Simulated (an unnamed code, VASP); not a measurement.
**Cross-check of Li3Sb between VASP and the unnamed code**

Aim: how closely do two programs agree when they are given the same cell, functional and k mesh? The cell is taken from a series of runs on this material, whose earlier steps may have relaxed, scaled, displaced or heated it; both programs get it as it stands.

Program: the unnamed code. Level of theory: plane waves, with VASP 6.6.1 beside it; BLYP with D3(BJ). Results are calculated unless marked as measured.

## 1. The starting structure

Symmetry: Fm-3m, No. 225, cubic system. Conventional cell: a = 6.545 Å, b = 6.545 Å, c = 6.545 Å, α = 90.00°, β = 90.00°, γ = 90.00°. Nearest to Li lie 8 Li at 2.83 Å. Nearest to Li lie 4 Sb at 2.83 Å and 4 Li at 2.83 Å. Sb has 8 Li at 2.83 Å nearest. Farther neighbours are not listed.

## 2. The unnamed code: relaxation of cell and atoms, BLYP with D3(BJ)

The unnamed code runs on its default PAW (the set named soft_2) files.

The relaxed volume is the usual yardstick between codes: in a stiff, nearly cubic crystal its relative difference is about their pressure difference at one cell divided by the bulk modulus.

input.yaml

```yaml
crystal:
  lattice:
    - [0.0, 3.2724613356, 3.2724613356]
    - [3.2724613356, 0.0, 3.2724613356]
    - [3.2724613356, 3.2724613356, 0.0]
  atoms:
    - { symbol: Li, position: [0.5, 0.5, 0.5] }
    - { symbol: Li, position: [0.75, 0.75, 0.75] }
    - { symbol: Li, position: [0.25, 0.25, 0.25] }
    - { symbol: Sb, position: [0.0, 0.0, 0.0] }
kpoints:
  mp_grid: { grid: [6, 6, 6] }
hamiltonian:
  xc: blyp
  dispersion: d3bj
scf:
  occupations: { method: gaussian, width: 0.02 }
output:
  forces: true
  stress: true
  eigenvalues: true
relax:
  adjacent_minimum: "off"
  f_tol: 0.005
  max_steps: 60
  cell: { stress_tol: 0.03 }
```

On the command line:

```console
$ dft run input.yaml --threads 4 --pin off --max-ram 8192MiB --backend cpu --events-out ev --progress --plain --runs-dir out
```

Numbers of over 12 decimals in the logs are rounded to 6 here.

Log:

```text
Engine: dft, x86_64-unknown-linux-gnu
Pseudopotentials: kind: paw
Pseudopotential: Li, paw, valence charge 3, recommended cutoff 420 eV (normal), Li.paw
Pseudopotential: Sb, paw, valence charge 15, recommended cutoff 420 eV (normal), Sb.paw
Functional definition: BLYP
  parameter beta = 0.0042
  parameter a = 0.04918
  parameter b = 0.132
  parameter c = 0.2533
  parameter d = 0.349
  exchange = b88_x(beta = beta)
  correlation = lyp_c(a = a, b = b, c = c, d = d)
Crystal: 4 atoms, lattice volume = 70.090 Å³
Basis set: ecut = 420 eV, 1363 PW (Γ), exchange–correlation on 64×64×64 points (8 copies of the dense FFT grid, shifted against one another)
Bands: 16, of which v1, the nominal top of the filled ones, is band 12 counted from 1 (11 counted from 0)
Symmetry: 48 space group operations
Space group: Fm-3m (ITA 225), of the structure as read, at distance tolerance 4.1e-5 Å
k-points: 16 of 216
Non-local potential: Li, projectors of the file, l = 0: 3, l = 1: 2, l = 2: 1
Non-local potential: Sb, projectors of the file, l = 0: 2, l = 1: 2, l = 2: 2, l = 3: 2
PAW form: soft (Blöchl's): semilocal exchange-correlation on the pseudo side does not see the compensation charge
PAW frozen core: Sb, regenerated for the run's functional, and the local potential with it (the file was generated under x = pbe(κ = 0.804, μ = 0.219515), c = pbe(β = 0.066725))
PAW one-centre angular grid: Li, 110 points (default); XC on 96 Gauss nodes
PAW one-centre angular grid: Sb, 590 points (default); XC on 64 Gauss nodes
Initial density: superposition of atomic densities (neutral atoms: chi_scale 0, normalization atom), corrected by the library's trained network
Initial wavefunctions: pseudopotential atomic-orbital guess
Functional: x = b88, c = lyp
SCF iter   1: F=—  HF=-7121.606567 eV  |F-HF|=—  |Δ(HF+E_count)|=         —  Δρ=4.51e-3  dr2=1.81e-2  ethr=1.77e-3  ⟨swp⟩=6.1  Hψ=1331  notcnv=0
preconditioner: auto → none  [insulator: Δε(μ)=0.989 eV  Ē_g=7.592 eV  σ=0.020 eV  W_gap=1.00  n_scr=14 (ndim 8)  ℏωp=12.5 eV  f_vac=0.000  D(μ)=0.00/eV (n_scr^D=0)  ε∞_Penn≈3.7]
SCF iter   2: F=—  HF=-7121.601675 eV  |F-HF|=—  |Δ(HF+E_count)|=   4.89e-3  Δρ=2.10e-3  dr2=1.80e-3  ethr=7.56e-5  ⟨swp⟩=3.1  Hψ=558  notcnv=0
SCF iter   3: F=—  HF=-7121.600871 eV  |F-HF|=—  |Δ(HF+E_count)|=   8.04e-4  Δρ=6.93e-4  dr2=1.48e-4  ethr=7.52e-6  ⟨swp⟩=2.0  Hψ=464  notcnv=0
SCF iter   4: F=—  HF=-7121.600848 eV  |F-HF|=—  |Δ(HF+E_count)|=   2.28e-5  Δρ=2.36e-4  dr2=2.27e-5  ethr=6.15e-7  ⟨swp⟩=2.0  Hψ=447  notcnv=0
SCF iter   5: F=—  HF=-7121.600870 eV  |F-HF|=—  |Δ(HF+E_count)|=   2.17e-5  Δρ=3.10e-5  dr2=4.94e-7  ethr=9.46e-8  ⟨swp⟩=2.0  Hψ=309  notcnv=0
SCF iter   6: F=-7121.600870 eV  HF=-7121.600870 eV  |F-HF|=7.91e-9  |Δ(HF+E_count)|=   1.76e-7  Δρ=2.50e-6  dr2=2.68e-9  ethr=4.17e-10  ⟨swp⟩=6.2  Hψ=1221  notcnv=0
SCF 1 converged in 6 iterations: F = -7121.600870 eV  dr2 = 2.68e-9
  greatest PAW one-centre occupation: 1.000 electrons in one spin orbital (limit 2), on the Li atom at site 0 (counted from 0), in its partial waves of l = 0
relax step   1: F+E_penalty+E_count = -7121.60086984 eV  Δ(F+E_penalty+E_count) = +0.000e0 eV  max|allowed force component| = 1.041e-17 eV/Å  Δτ_max = 0.0000 Å  P = -5.299 GPa  Ω = 70.090 Å³  (6 SCF iters, dr2 threshold 1.00e-7 eV, accepted)
[...]
relax step   2: F+E_penalty+E_count = -7121.80779335 eV  Δ(F+E_penalty+E_count) = -2.069e-1 eV  max|allowed force component| = 5.204e-17 eV/Å  Δτ_max = 0.0000 Å  P = -0.868 GPa  Ω = 60.331 Å³  energy of the carried Pulay correction = +1.183e-3 eV  (6 SCF iters, dr2 threshold 4.00e-7 eV, accepted)
[...]
relax step   3: F+E_penalty+E_count = -7121.81114270 eV  Δ(F+E_penalty+E_count) = -3.349e-3 eV  max|allowed force component| = 4.799e-17 eV/Å  Δτ_max = 0.0000 Å  P = +0.263 GPa  Ω = 58.732 Å³  energy of the carried Pulay correction = +1.394e-3 eV  (4 SCF iters, dr2 threshold 4.00e-7 eV, accepted)
[...]
relax step   4: F+E_penalty+E_count = -7121.81138601 eV  Δ(F+E_penalty+E_count) = -2.433e-4 eV  max|allowed force component| = 5.320e-17 eV/Å  Δτ_max = 0.0000 Å  P = +0.005 GPa  Ω = 59.080 Å³  energy of the carried Pulay correction = +1.348e-3 eV  (4 SCF iters, dr2 threshold 1.74e-7 eV, accepted)
[...]
relax step   5: F+E_penalty+E_count = -7121.81009964 eV  Δ(F+E_penalty+E_count) = +1.286e-3 eV  max|allowed force component| = 4.973e-17 eV/Å  Δτ_max = 0.0000 Å  P = -0.001 GPa  Ω = 59.080 Å³  stress off target by 1.29e-3 GPa  SCF on the basis re-selected at this cell (its energy is not comparable with the rows above)  (6 SCF iters)
basis re-selected at this cell: Δ(F+E_penalty+E_count) = +1.286e-3 eV, ΔP = -0.006 GPa vs the last step (what re-selecting the basis moved, of the pressure what is left beyond the Pulay correction that the steps carried, after the strain that the cell walked since its last selection, with what the two solves' SCF thresholds leave and, on support functions, any second-order correction that the steps lacked; it is no measure of the basis error at this ecutwfc). The dense FFT grid was sized anew with the basis: this SCF ran on 30×30×30 points, the steps before it on 32×32×32, so part of this shift can come from that change (see relax.cell in the input reference). [rest of the remark cut]
SCF converged after 6 iterations
Free energy (F): -7121.810100 eV
Harris-Foulkes:  -7121.810100 eV  (|F-HF|=2.73e-12)
Internal energy: -7121.810100 eV  (E = F + TS)
E sigma→0 (E₀):  -7121.810100 eV
Fermi energy:    8.160310 eV
--- Per-component energies (eV) ---
  E_band       = -409.370396
  E_kinetic    = 281.019113
  E_local      = -2011.834245  (includes V_loc(G=0)·N_el)
  E_nonlocal   = 261.482967
  E_hartree    = 867.224571
  E_xc         = -171.115584
  E_vxc        = -138.442433  (∫ρ·V_xc dr)
  E_paw        = -4660.951528  (= ΣΔE_a)
  E_vpaw       = -536.045061  (= ΣTr[D̂ρ^β])
  E_aug_tail   = 0.000049  (compensation charges beyond the density's cutoff)
  E_ewald      = -1684.273628
  E_disp       = -3.290498  (pairwise vdW)
  E_core_change = -0.071317  (= ΣΔE_core)
  E_smearing   = -0.000000  (= −TS)
  E_closure    = -0.000000  (closes the sum)
  Σ components = -7121.810100   (vs F -7121.810100, Δ=0.00e0)
--- Forces (eV/Å), atoms counted from 1 ---
  atom   1  Li     0.00000000     0.00000000    -0.00000000
  atom   2  Li    -0.00000000    -0.00000000    -0.00000000
  atom   3  Li     0.00000000     0.00000000     0.00000000
  atom   4  Sb    -0.00000000    -0.00000000     0.00000000
  max |Σ_I F_I| component: 9.25e-18 eV/Å
--- Stress (GPa, compression-positive) ---
       -0.001291      -0.000000      -0.000000
       -0.000000      -0.001291      -0.000000
       -0.000000      -0.000000      -0.001291
  P = ⅓ Tr σ = -0.0013 GPa (-0.013 kbar)
--- Band table (eV; the first three rows and the last of 16) ---
  k-point 0: bands = [... 8 lower, -2.3075, 7.6448, 7.6448, 7.6448, 10.7746, 10.7746, 10.7746, 11.3213]
  k-point 1: bands = [... 8 lower, -2.1406, 6.0264, 7.3636, 7.3636, 10.9350, 11.1355, 11.1355, 12.3976]
  k-point 2: bands = [... 8 lower, -1.7363, 4.1339, 6.9950, 6.9950, 10.3653, 10.3653, 10.8095, 13.9730]
  k-point 15: bands = [... 8 lower, -1.1245, 4.1170, 4.7062, 4.8394, 9.9258, 12.1598, 12.9359, 14.5986]
--- Relaxed structure (4 steps of the walk, 4 accepted, 1 SCFs on fresh bases) ---
  F+E_penalty+E_count = -7121.81009964 eV   max|allowed force component| = 4.973e-17 eV/Å   (the final SCF, on the basis selected at the relaxed cell)
  cell:  # Å, volume = 59.0796 Å³
    - [0, 3.091263, 3.091263]
    - [3.091263, 0, 3.091263]
    - [3.091263, 3.091263, 0]
  atoms:
    - { symbol: Li, position: [0.5, 0.5, 0.5] }
    - { symbol: Li, position: [0.75, 0.75, 0.75] }
    - { symbol: Li, position: [0.25, 0.25, 0.25] }
    - { symbol: Sb, position: [0, 0, 0] }
```

Run time: 2 s. Hardware: 4 threads of Intel Xeon Platinum 8375C at 2.90GHz (Ice Lake), shared host; peak memory 0.42 GiB.

## 3. VASP: relaxation of cell and atoms, BLYP with D3(BJ)

The same cell, functional (in two slightly different forms), mesh and smearing now go to VASP, with its own data sets.

Lines of VASP's logs that name or quote its potential files are left out.

INCAR

```
PREC = Accurate
ENCUT = 600
EDIFF = 1E-7
ISMEAR = 0
SIGMA = 0.02
LREAL = False
LASPH = True
NELM = 60
ALGO = Normal
ISIF = 3
LWAVE = False
LCHARG = False
GGA = B5
ALDAX = 1.0
AGGAX = 1.0
AGGAC = 1.0
ALDAC = 0.0
IVDW = 12
VDW_S6 = 1.0
VDW_S8 = 2.6996
VDW_A1 = 0.4298
VDW_A2 = 4.2359
IBRION = 2
NSW = 80
EDIFFG = -0.005
```

POSCAR

```
Li3Sb
1.0
    0.0000000000      3.2724613356      3.2724613356
    3.2724613356      0.0000000000      3.2724613356
    3.2724613356      3.2724613356      0.0000000000
Li Sb
3 1
Direct
    0.5000000000      0.5000000000      0.5000000000
    0.7500000000      0.7500000000      0.7500000000
    0.2500000000      0.2500000000      0.2500000000
    0.0000000000      0.0000000000      0.0000000000
```

KPOINTS

```
regular mesh
0
Gamma
  6 6 6
```

The projector-augmented-wave data sets are Li_sv and Sb (PBE family, release 64).

On the command line:

```console
$ mpirun -np 1 vasp_std > vasp.out
```

Log:

```text
[banner, memory and clock lines left out]
POSCAR found type information on POSCAR LiSb
 POSCAR found :  2 types and       4 ions
|                                                                             |
|                                                                             |
|     You enforced a specific xc type in the INCAR file but a different       |
|     [... a line on the potential file left out ...]
|     I HOPE YOU KNOW WHAT YOU ARE DOING!                                     |
|                                                                             |

 LDA part: xc-table for (Slater(with rela. corr.)+VWN5), standard interpolation
 POSCAR, INCAR and KPOINTS ok, starting setup
 FFT: planning ... GRIDC
 FFT: planning ... GRID_SOFT
 FFT: planning ... GRID
 WAVECAR not read
 entering main loop
N       E                     dE             d eps       ncg     rms          rms(c)
DAV:   1     0.485539226285E+02    0.48554E+02   -0.69379E+03   352   0.135E+03
DAV:   2    -0.450831406009E+00   -0.49005E+02   -0.47344E+02   387   0.247E+02
DAV:   3    -0.105828324946E+02   -0.10132E+02   -0.10068E+02   686   0.617E+01
DAV:   4    -0.109715968086E+02   -0.38876E+00   -0.38840E+00   457   0.206E+01
DAV:   5    -0.109981562451E+02   -0.26559E-01   -0.26557E-01   581   0.393E+00    0.321E+00
DAV:   6    -0.109178454417E+02    0.80311E-01   -0.11342E-01   429   0.211E+00    0.190E+00
DAV:   7    -0.109052935831E+02    0.12552E-01   -0.10365E-01   535   0.194E+00    0.447E-01
DAV:   8    -0.109072131682E+02   -0.19196E-02   -0.19570E-02   456   0.995E-01    0.131E-01
DAV:   9    -0.109072203474E+02   -0.71792E-05   -0.69042E-04   580   0.216E-01    0.924E-02
DAV:  10    -0.109072914591E+02   -0.71112E-04   -0.28384E-04   406   0.160E-01    0.716E-02
DAV:  11    -0.109073059278E+02   -0.14469E-04   -0.27128E-05   437   0.738E-02    0.114E-02
DAV:  12    -0.109073062578E+02   -0.32996E-06   -0.20105E-06   623   0.154E-02    0.499E-03
DAV:  13    -0.109073063603E+02   -0.10254E-06   -0.76519E-07   426   0.794E-03    0.480E-03
DAV:  14    -0.109073063924E+02   -0.32084E-07   -0.30767E-07   431   0.607E-03
   1 F= -.13665740E+02 E0= -.13665740E+02  d E =-.136657E+02
[...]
2 F= -.13810403E+02 E0= -.13810403E+02  d E =-.144664E+00
[...]
3 F= -.13861288E+02 E0= -.13861288E+02  d E =-.195549E+00
       N       E                     dE             d eps       ncg     rms          rms(c)
DAV:   1    -0.105887467738E+02    0.29977E-01   -0.34424E-02   379   0.167E+00    0.275E-01
DAV:   2    -0.105879782817E+02    0.76849E-03   -0.70093E-03   513   0.781E-01    0.221E-01
DAV:   3    -0.105873222093E+02    0.65607E-03   -0.13370E-03   370   0.223E-01    0.476E-02
DAV:   4    -0.105873175439E+02    0.46655E-05   -0.14047E-04   548   0.925E-02    0.285E-02
DAV:   5    -0.105873140514E+02    0.34925E-05   -0.80698E-06   668   0.222E-02    0.687E-03
DAV:   6    -0.105873138291E+02    0.22238E-06   -0.60730E-07   427   0.710E-03    0.288E-03
DAV:   7    -0.105873136229E+02    0.20619E-06   -0.84540E-08   227   0.342E-03    0.113E-03
DAV:   8    -0.105873136388E+02   -0.15983E-07   -0.34035E-08   212   0.231E-03
   4 F= -.13861808E+02 E0= -.13861808E+02  d E =-.196068E+00
[... lines that VASP prints between these steps are left out, but for these:]
 ZBRENT: extrapolating
 reached required accuracy - stopping structural energy minimisation
```

From OUTCAR (step 3):

```text
 ion  position               nearest neighbor table
   1  0.500  0.500  0.500-
   2  0.750  0.750  0.750-   4 2.83   4 2.83   4 2.83   4 2.83
   3  0.250  0.250  0.250-   4 2.83   4 2.83   4 2.83   4 2.83
   4  0.000  0.000  0.000-   2 2.83   3 2.83   2 2.83   2 2.83   2 2.83   3 2.83   3 2.83   3 2.83

----------------------------------------------------------------------------------------

  volume of cell :      70.0896

  direct lattice vectors                    reciprocal lattice vectors
     0.000000000  3.272461336  3.272461336    -0.152790193  0.152790193  0.152790193
     3.272461336  0.000000000  3.272461336     0.152790193 -0.152790193  0.152790193
     3.272461336  3.272461336  0.000000000     0.152790193  0.152790193 -0.152790193

 Following reciprocal coordinates:
            Coordinates               Weight
  0.000000  0.000000  0.000000      1.000000
  0.166667  0.000000  0.000000      8.000000
  0.333333  0.000000  0.000000      8.000000
  0.500000  0.000000  0.000000      4.000000
  0.166667  0.166667  0.000000      6.000000
  0.333333  0.166667  0.000000     24.000000
  0.500000  0.166667  0.000000     24.000000
 -0.333333  0.166667  0.000000     24.000000
 -0.166667  0.166667  0.000000     12.000000
[...]
E-fermi :   6.0326

 val. band max:        5.8101087197   @ k =   0.0000   0.0000   0.0000
 cond. band min:       6.8283956445   @ k =   0.5000   0.5000   0.0000
 fundamental gap:      1.0182869248
 Fermi energy:         6.0325977968

 k-point     1 :       0.0000    0.0000    0.0000
  band No.  band energies     occupation
      1     -41.8497      2.00000
      2     -40.9392      2.00000
      3     -40.9228      2.00000
      4      -4.0918      2.00000
      5       5.8101      2.00000
      6       5.8101      2.00000
      7       5.8101      2.00000
      8       8.9084      0.00000
      9       8.9084      0.00000
     10       8.9084      0.00000
     11       9.5076      0.00000

 k-point     2 :       0.1667    0.0000    0.0000
  band No.  band energies     occupation
      1     -41.8495      2.00000
      2     -40.9382      2.00000
      3     -40.9240      2.00000
      4      -3.9238      2.00000
      5       4.1908      2.00000
      6       5.5271      2.00000
      7       5.5271      2.00000
      8       9.0931      0.00000
      9       9.2709      0.00000
     10       9.2709      0.00000
     11      10.5239      0.00000

 k-point     3 :       0.3333    0.0000    0.0000
  band No.  band energies     occupation
      1     -41.8490      2.00000
      2     -40.9353      2.00000
      3     -40.9270      2.00000
      4      -3.5163      2.00000
      5       2.2977      2.00000
      6       5.1577      2.00000
      7       5.1577      2.00000
      8       8.5023      0.00000
      9       8.5023      0.00000
     10       8.9719      0.00000
     11      12.1344      0.00000

------------------------ aborting loop because EDIFF is reached ----------------------------------------

 Edisp (eV)   -3.27449

 E8    (eV) :    -2.4041

  FORCE on cell =-STRESS in cart. coord.  units (eV):
  Direction    XX          YY          ZZ          XY          YZ          ZX
  --------------------------------------------------------------------------------------
  augment    35.59742    35.59742    35.59742     0.00007     0.00007     0.00007
  -------------------------------------------------------------------------------------
  Total       0.01398     0.01398     0.01398     0.00000     0.00000     0.00000
  in kB       0.37745     0.37745     0.37745     0.00000     0.00000     0.00000
  external pressure =        0.38 kB  Pullay stress =        0.00 kB

 VOLUME and BASIS-vectors are now :
 -----------------------------------------------------------------------------
  energy-cutoff  :      600.00
  volume of cell :       59.35
      direct lattice vectors                 reciprocal lattice vectors
     0.000000000  3.095988293  3.095988293    -0.161499319  0.161499319  0.161499319
     3.095988293  0.000000000  3.095988293     0.161499319 -0.161499319  0.161499319
     3.095988293  3.095988293  0.000000000     0.161499319  0.161499319 -0.161499319

 POSITION                                       TOTAL-FORCE (eV/Angst)
 -----------------------------------------------------------------------------------
      3.09599      3.09599      3.09599        -0.000000     -0.000000     -0.000000
      4.64398      4.64398      4.64398        -0.000000     -0.000000     -0.000000
      1.54799      1.54799      1.54799         0.000000      0.000000      0.000000
      6.19198      3.09599      3.09599        -0.000000     -0.000000     -0.000000
 -----------------------------------------------------------------------------------
    total drift:                                0.000000     -0.000000      0.000000

  FREE ENERGIE OF THE ION-ELECTRON SYSTEM (eV)
  ---------------------------------------------------
  free  energy   TOTEN  =       -13.8618079321 eV

  energy  without entropy=      -13.8618079321  energy(sigma->0) =      -13.86180793

 reached required accuracy - stopping structural energy minimisation

[... 13 further parts left out ...]
```

## 4. Side by side

Known differences besides the potentials themselves: the data sets hold 24 valence electrons in the unnamed code (on its default PAW (the set named soft_2) files) and 14 in VASP; the cutoff is 420 eV in the unnamed code and 600 eV in VASP; the unnamed code makes its cores anew for this functional, VASP keeps those of its PBE data sets; VASP's log shows a relativistic correction to its local exchange, the unnamed code's none; the unnamed code adds a Pulay correction to the stress that steers its cell, VASP none. Total energies have different zeros and are not compared.

Both answers:

| quantity | unnamed code | VASP | difference |
| --- | --- | --- | --- |
| volume (Å³) | 59.08 | 59.35 | -0.46 % |
| edge a after relaxation, in the typed setting (Å) | 4.372 | 4.378 | -0.15 % |

## 5. Results

```
difference in volume (relaxation of cell and atoms, BLYP with D3(BJ)) : -0.46 %
```

What this shows: The difference in volume is -0.46 % (relaxation of cell and atoms, BLYP with D3(BJ)), within the 1.2 % picked in this series as the mark of a large difference, as far as the stopping tolerances let one tell. The data sets hold unlike numbers of valence electrons (24 in the unnamed code and 14 in VASP), so part of the differences may come from the potentials. How closely two codes agree says nothing of how well the functional describes the real material.

[Lines on the potential files, build, host, timing and source positions are cut from VASP's logs without a mark.]

[Logs are printed without paths, hosts, clocks, repeated set-up lines and the standing remarks that a program may print on its own settings, such as how far it seeks lower states.]

[Hosts, paths, dates, database ids (printed as entryN), source tags and the programs' standing remarks are cut or masked in the printed files.]

[VASP runs that did not converge can be left out without a line of their own.]
